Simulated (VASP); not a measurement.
VOs:

```
CELL_PARAMETERS angstrom
3.01657 0.00000 0.00000
0.00000 3.01657 0.00000
0.00000 0.00000 3.01657
ATOMIC_POSITIONS crystal
V 0.00000 0.00000 0.00000
Os 0.50000 0.50000 0.50000
```

The cell comes from a database or a generator and needn't be the stable form of this composition.

| Item | Value |
| --- | --- |
| Program | VASP 6.6.1 |
| Task | relaxation of cell and atoms |
| Functional | PBEsol |
| Potentials or basis | VASP PAW PBE potentials, release 64 (V_sv, Os) |
| Cutoff | 600 eV |
| k mesh | 6 × 6 × 6 |
| Occupations | gaussian, width 0.1 eV |
| Spin | no spin polarisation |

At the start: pressure -8.7 GPa; volume 13.72 Å³/atom.

**Question.** Where does the relaxation end?

**Answer.** Over 3 steps the energy falls by 10.9 meV/atom and the volume is 13.34 Å³/atom (-2.8 %); space group Pm-3m (No. 221, to 0.05 Å).

The path:
| step | energy change (eV) | largest force (eV/Å) | pressure (GPa) | volume (Å³) |
| --- | --- | --- | --- | --- |
| 1 | 0.0000 | 0.0000 | -8.66 | 27.45 |
| 2 | 0.1613 | 0.0000 | 30.73 | 24.61 |
| 3 | -0.0217 | 0.0000 | -0.28 | 26.69 |

Final structure:
```yaml
crystal:
  lattice:
    - [2.98846, 0.00000, 0.00000]
    - [0.00000, 2.98846, 0.00000]
    - [0.00000, 0.00000, 2.98846]
  atoms:
    - { symbol: V, position: [0.00000, 0.00000, 0.00000] }
    - { symbol: Os, position: [0.50000, 0.50000, 0.50000] }
```

Caveat: the PAW data sets were made with another functional, which shifts forces and pressure a little.

The PBEsol cell relaxation behind this (2 atoms in its input) took 21 s on one MPI rank of Intel Xeon Platinum 8488C (Sapphire Rapids). Launch command: `mpirun -np 1 vasp_std > vasp.out`. The host was shared, so the time is rough.
